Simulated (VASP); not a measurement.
# Lattice of NbB2 across functionals and dispersion corrections

How close do the usual functionals, with and without dispersion, come to the cell of NbB2? The levels: PBEsol, LDA, PBE, r2SCAN and PBEsol + D3(BJ). LASPH is on for some levels and off for others; the table marks which. The start is a cell from a database of measured crystal structures.

Calculated with VASP 6.6.1; PBEsol; plane waves and PAW (Nb_sv, B), in the first sound run; inputs show where later runs differ.

**Measured values to reproduce.**

“Evidence of unconventional superconductivity in the Ni-doped NbB2 system” (2018, arxiv:1810.09976) reports for NbB2, AlB2-type hexagonal, by powder XRD, Rietveld (arc-melted polycrystal): lattice constant a (a of stoichiometric NbB2) 3.1125 ± 0.0005 Å [as-cast arc-melted sample; Rietveld fit of modest quality (S = 4.21)]; lattice constant c (c of stoichiometric NbB2) 3.2653 ± 0.0004 Å [as-cast arc-melted sample; Rietveld fit of modest quality (S = 4.21)].

### 1. Set-up

Before any relaxation, the start is as follows. The structure is hexagonal, space group P6/mmm (No. 191). The conventional cell has a = 3.110 Å, b = 3.110 Å, c = 3.270 Å, α = 90.00°, β = 90.00°, γ = 120.00°. Nearest to Nb lie 12 B at 2.43 Å. B has 3 B at 1.80 Å and 6 Nb at 2.43 Å nearest. Farther neighbours are not listed.

As a file:

```xyz
3
Lattice="3.1100 0.0000 0.0000 -1.5550 2.6933 0.0000 0.0000 0.0000 3.2700" Properties=species:S:1:pos:R:3 pbc="T T T"
Nb    0.0000    0.0000    0.0000
B     0.0000    1.7956    1.6350
B     1.5550    0.8978    1.6350
```

### 2. Relaxation with PBEsol

Properties are meant for the cell that this level of theory prefers, so cell and atoms are relaxed first (ISIF = 3) until forces and stress are small; EDIFFG sets the threshold. PBEsol restores the gradient expansion of exchange and is tuned for the cells of solids.

File INCAR:

```
SYSTEM = NbB2
PREC = Accurate
ENCUT = 520
EDIFF = 1E-06
NELM = 100
ISMEAR = -1
SIGMA = 0.05
LREAL = .FALSE.
ALGO = Normal
GGA = PS
NBANDS = 15
LORBIT = 11
LWAVE = .FALSE.
LCHARG = .FALSE.
KPAR = 2
IBRION = 2
NSW = 60
ISIF = 3
EDIFFG = -0.01
```

File POSCAR:

```
NbB2
1.0
    3.1100000000      0.0000000000      0.0000000000
   -1.5550000000      2.6933390058      0.0000000000
    0.0000000000      0.0000000000      3.2700000000
Nb B
1 2
Direct
    0.0000000000      0.0000000000      0.0000000000
    0.3333333333      0.6666666667      0.5000000000
    0.6666666667      0.3333333333      0.5000000000
```

File KPOINTS:

```
Automatic mesh
0
Gamma
10 10 8
0 0 0
```

PAW data sets: Nb_sv and B (PBE family, release 64).

Started as:

```sh
mpirun -np 2 vasp_std
```

The program printed:

```text
[banner, memory and clock lines left out]
running    2 mpi-ranks, on    1 nodes
 distrk:  each k-point on    1 cores,    2 groups
 distr:  one band on    1 cores,    1 groups

 POSCAR found type information on POSCAR NbB
 POSCAR found :  2 types and       3 ions
|                                                                             |
|               ----> ADVICE to this user running VASP <----                  |
|                                                                             |
|     You enforced a specific xc type in the INCAR file but a different       |
|     [... a line on the potential file left out ...]
|     I HOPE YOU KNOW WHAT YOU ARE DOING!                                     |
|                                                                             |

 LDA part: xc-table for (Slater+PW92), standard interpolation
 POSCAR, INCAR and KPOINTS ok, starting setup
 FFT: planning ... GRIDC
 FFT: planning ... GRID_SOFT
 FFT: planning ... GRID
 WAVECAR not read
 entering main loop
       N       E                     dE             d eps       ncg     rms          rms(c)
DAV:   1     0.139026617661E+03    0.13903E+03   -0.98849E+03  2100   0.125E+03
DAV:   2    -0.242072975547E+02   -0.16323E+03   -0.15870E+03  2583   0.421E+02
DAV:   3    -0.303159686323E+02   -0.61087E+01   -0.60056E+01  3362   0.701E+01
DAV:   4    -0.305800366214E+02   -0.26407E+00   -0.26374E+00  2795   0.135E+01
DAV:   5    -0.305867811437E+02   -0.67445E-02   -0.67429E-02  3412   0.193E+00    0.120E+01
DAV:   6    -0.273894172322E+02    0.31974E+01   -0.12626E+01  3468   0.277E+01    0.300E+00
DAV:   7    -0.274089284102E+02   -0.19511E-01   -0.42884E-01  2450   0.584E+00    0.195E+00
DAV:   8    -0.274073946005E+02    0.15338E-02   -0.62674E-02  3907   0.213E+00    0.294E-01
DAV:   9    -0.274069367360E+02    0.45786E-03   -0.54387E-03  3164   0.710E-01    0.116E-01
DAV:  10    -0.274068088794E+02    0.12786E-03   -0.70188E-04  2907   0.264E-01    0.248E-02
DAV:  11    -0.274068087200E+02    0.15933E-06   -0.39126E-05  2998   0.717E-02    0.133E-02
DAV:  12    -0.274068077553E+02    0.96473E-06   -0.22752E-06  2343   0.127E-02
   1 F= -.27406808E+02 E0= -.27401858E+02  d E =-.274068E+02
 curvature:   0.00 expect dE= 0.000E+00 dE for cont linesearch  0.000E+00
 trial: gam= 0.00000 g(F)=  0.235E-49 g(S)=  0.646E-02 ort = 0.000E+00 (trialstep = 0.100E+01)
 search vector abs. value=  0.646E-02
 bond charge predicted
       N       E                     dE             d eps       ncg     rms          rms(c)
DAV:   1    -0.274314453276E+02   -0.24637E-01   -0.88269E-01  2660   0.121E+01    0.116E+00
DAV:   2    -0.274114156801E+02    0.20030E-01   -0.88699E-02  3001   0.359E+00    0.417E-01
DAV:   3    -0.274076235078E+02    0.37922E-02   -0.98027E-03  3416   0.923E-01    0.175E-01
DAV:   4    -0.274075338875E+02    0.89620E-04   -0.28905E-03  3684   0.354E-01    0.112E-01
DAV:   5    -0.274076892180E+02   -0.15533E-03   -0.13832E-04  2998   0.101E-01    0.577E-02
DAV:   6    -0.274077724504E+02   -0.83232E-04   -0.24184E-04  3810   0.930E-02    0.172E-02
DAV:   7    -0.274077744452E+02   -0.19949E-05   -0.50519E-06  2290   0.259E-02    0.355E-03
DAV:   8    -0.274077744240E+02    0.21187E-07   -0.24092E-07  1851   0.748E-03
   2 F= -.27407774E+02 E0= -.27402913E+02  d E =-.966669E-03
[...]
3 F= -.27408721E+02 E0= -.27403840E+02  d E =-.191277E-02
[...]
4 F= -.27409214E+02 E0= -.27404308E+02  d E =-.493066E-03
 trial-energy change:   -0.000493  1 .order   -0.000519   -0.001298    0.000260
 step:   0.7508(harm=  0.7644)  dis= 0.00000  next Energy=   -27.409237 (dE=-0.517E-03)
 bond charge predicted
       N       E                     dE             d eps       ncg     rms          rms(c)
DAV:   1    -0.274093391176E+02   -0.12528E-03   -0.51192E-03  2611   0.808E-01    0.728E-02
DAV:   2    -0.274092606911E+02    0.78427E-04   -0.29615E-04  2737   0.193E-01    0.311E-02
DAV:   3    -0.274092392531E+02    0.21438E-04   -0.46421E-05  3495   0.624E-02    0.825E-03
DAV:   4    -0.274092392149E+02    0.38219E-07   -0.63721E-06  3521   0.184E-02
   5 F= -.27409239E+02 E0= -.27404343E+02  d E =-.518687E-03
 curvature:  -0.47 expect dE=-0.134E-05 dE for cont linesearch -0.599E-06
 trial: gam= 0.00000 g(F)=  0.629E-49 g(S)=  0.287E-05 ort =-0.473E-04 (trialstep = 0.884E+00)
 search vector abs. value=  0.287E-05
 reached required accuracy - stopping structural energy minimisation
```

It took 14 s on 2 MPI ranks of Intel Xeon 6975P-C (Granite Rapids), shared host; peak memory 0.29 GiB; 27 s of CPU time.

The logs omit lines about the potential files and the build; timing stands in the text.

Parts of OUTCAR (step 2):

```text
ion  position               nearest neighbor table
   1  0.000  0.000  0.000-   2 2.43   3 2.43   2 2.43   3 2.43   3 2.43   3 2.43   2 2.43   2 2.43
                             3 2.43   3 2.43   2 2.43   2 2.43
   2  0.333  0.667  0.500-   3 1.80   3 1.80   3 1.80   1 2.43   1 2.43   1 2.43   1 2.43   1 2.43
                             1 2.43
   3  0.667  0.333  0.500-   2 1.80   2 1.80   2 1.80   1 2.43   1 2.43   1 2.43   1 2.43   1 2.43
                             1 2.43

  LATTYP: Found a hexagonal cell.
 ALAT       =     3.1100000000
 C/A-ratio  =     1.0514469453

 Subroutine GETGRP returns: Found 24 space group operations
 (whereof 24 operations were pure point group operations)

The static configuration has the point symmetry D_6h.

 Found     70 irreducible k-points:

   k-points           NKPTS =     70   k-points in BZ     NKDIM =     70   number of bands    NBANDS=     15

   dimension x,y,z NGX =    24 NGY =   24 NGZ =   24
   dimension x,y,z NGXF=    48 NGYF=   48 NGZF=   48

   ENCUT  =  520.0 eV  38.22 Ry    6.18 a.u.   5.78  5.78  6.08*2*pi/ulx,y,z

   NELECT =      19.0000    total number of electrons

 k-points in reciprocal lattice and weights: Automatic mesh
   0.00000000  0.00000000  0.00000000       0.001
   0.10000000 -0.00000000  0.00000000       0.007
   0.20000000 -0.00000000  0.00000000       0.007
   0.30000000 -0.00000000  0.00000000       0.007
   0.40000000 -0.00000000  0.00000000       0.007
   0.50000000 -0.00000000  0.00000000       0.004
   0.10000000  0.10000000  0.00000000       0.007
   0.20000000  0.10000000  0.00000000       0.015
   0.30000000  0.10000000  0.00000000       0.015
[...]
0.40000000  0.20000000  0.50000000       0.007
   0.30000000  0.30000000  0.50000000       0.007

 average (electrostatic) potential at core
       1 -76.5003       2 -20.7898       3 -20.7898

 E-fermi :  12.6185

 k-point     1 :       0.0000    0.0000    0.0000
  band No.  band energies     occupation
    ...
      5      -1.7083      2.00000
      6       8.2303      2.00000
      7       8.2303      2.00000
      8       8.2783      2.00000
      9       9.5474      2.00000
     10      13.9101      0.00000
     11      13.9101      0.00000
     12      15.8922      0.00000
     13      15.8922      0.00000
     14      16.9049      0.00000
    ...

 k-point     2 :       0.1000   -0.0000    0.0000
  band No.  band energies     occupation
    ...
      5      -1.5013      2.00000
      6       7.7272      2.00000
      7       8.2928      2.00000
      8       8.4297      2.00000
      9       9.2051      2.00000
     10      13.8085      0.00000
     11      14.4050      0.00000
     12      14.7724      0.00000
     13      15.0533      0.00000
     14      17.7398      0.00000
    ...

 k-point     3 :       0.2000   -0.0000    0.0000
  band No.  band energies     occupation
    ...
      5      -0.9118      2.00000
      6       6.5772      2.00000
      7       8.4066      2.00000
      8       8.5372      2.00000
      9       8.7011      2.00000
     10      13.5569      0.00000
     11      13.7126      0.00000
     12      14.4666      0.00000
     13      15.2319      0.00000
     14      18.5190      0.00000
    ...

  Total       -0.0056188     -0.0056188     -0.0107534      0.0000000      0.0000000      0.0000000
  in kB       -0.3300159     -0.3300159     -0.6315993      0.0000000      0.0000000      0.0000000
  external PRESSURE =      -0.4305437 kB  Pullay stress =       0.0000000 kB

  energy-cutoff  :      520.00
  volume of cell :       27.28
      direct lattice vectors                 reciprocal lattice vectors
     3.095427289  0.000000000  0.000000000     0.323057176  0.186517148  0.000000000
    -1.547713645  2.680718668  0.000000000     0.000000000  0.373034296  0.000000000
     0.000000000 -0.000000000  3.287333182     0.000000000 -0.000000000  0.304197945

 POSITION                                       TOTAL-FORCE (eV/Angst)
 -----------------------------------------------------------------------------------
      0.00000      0.00000      0.00000        -0.000000     -0.000000      0.000000
     -0.00000      1.78715      1.64367        -0.000000      0.000000     -0.000000
      1.54771      0.89357      1.64367         0.000000     -0.000000      0.000000
 -----------------------------------------------------------------------------------
    total drift:                               -0.000000      0.000000      0.000000

  FREE ENERGIE OF THE ION-ELECTRON SYSTEM (eV)
  ---------------------------------------------------
  free  energy   TOTEN  =       -27.4092392149 eV

  energy  without entropy=      -27.3994464350  energy(sigma->0) =      -27.40434282

 reached required accuracy - stopping structural energy minimisation

 total charge
# of ion       s       p       d       tot
------------------------------------------
    1        2.153   6.059   2.574  10.785
    2        0.665   1.304   0.000   1.969
    3        0.665   1.304   0.000   1.969
--------------------------------------------------
tot          3.483   8.666   2.574  14.723

[... 3 further parts left out ...]
```

This run has no spin polarisation. Its electron count is odd, so without a moment it is a metal by construction. The PAW data sets were made with PBE, which is usual practice but a small mismatch for other functionals. The run keeps the 24 symmetry operations of its start, so it cannot find a distortion of lower symmetry.

The steps of the relaxation:

| step | energy less that of the first step (eV) | largest force (eV/Å) | pressure (GPa) | volume (Å³) |
| --- | --- | --- | --- | --- |
| 1 | 0.0000 | 0.0000 | -1.41 | 27.39 |
| 2 | -0.0010 | 0.0000 | 2.32 | 27.07 |
| 3 | -0.0019 | 0.0000 | 0.77 | 27.20 |
| 4 | -0.0024 | 0.0000 | -0.14 | 27.29 |
| 5 | -0.0024 | 0.0000 | -0.04 | 27.28 |

| conventional cell, symmetrised | before | after | change |
| --- | --- | --- | --- |
| a (Å) | 3.110 | 3.095 | -0.5 % |
| b (Å) | 3.110 | 3.095 | -0.5 % |
| c (Å) | 3.270 | 3.287 | +0.5 % |
| volume (Å³/atom) | 9.13 | 9.09 | -0.4 % |

The relaxed structure:

```xyz
3
Lattice="3.0954 0.0000 0.0000 -1.5477 2.6807 0.0000 0.0000 0.0000 3.2873" Properties=species:S:1:pos:R:3 pbc="T T T"
Nb    0.0000    0.0000    0.0000
B     0.0000    1.7871    1.6437
B     1.5477    0.8936    1.6437
```

Numbers from this step:

```
electrons                       : 19
bands                           : 15
irreducible k-points            : 70
symmetry operations             : 24
free energy (TOTEN)             : -27.41 eV
energy at zero smearing         : -27.40 eV
Fermi energy                    : 12.62 eV
pressure                        : -0.04305 GPa
metallic                        : yes
SCF cycles over all ionic steps : 37
```

It ends with forces that vanish by symmetry and a pressure of -0.04 GPa. The volume lies -0.4 % from that of the database's start, which holds the thermal and zero-point expansion of its experiment. The conventional cell has a = 3.095 and c = 3.287 Å.

(Continued in part 2 of 3.)

[Lines on the potential files, build, host, timing and source positions are cut from VASP's logs without a mark.]

[Logs are printed without paths, hosts, clocks, repeated set-up lines and the standing remarks that a program may print on its own settings, such as how far it seeks lower states.]

[Hosts, paths, dates, database ids (printed as entryN), source tags and the programs' standing remarks are cut or masked in the printed files.]

[A measured line is paired with the nearest computed mode of its activity, which favours agreement.]

[In band tables of VASP the shares of atoms and orbitals are scaled to a sum of 1 inside the atoms' spheres.]
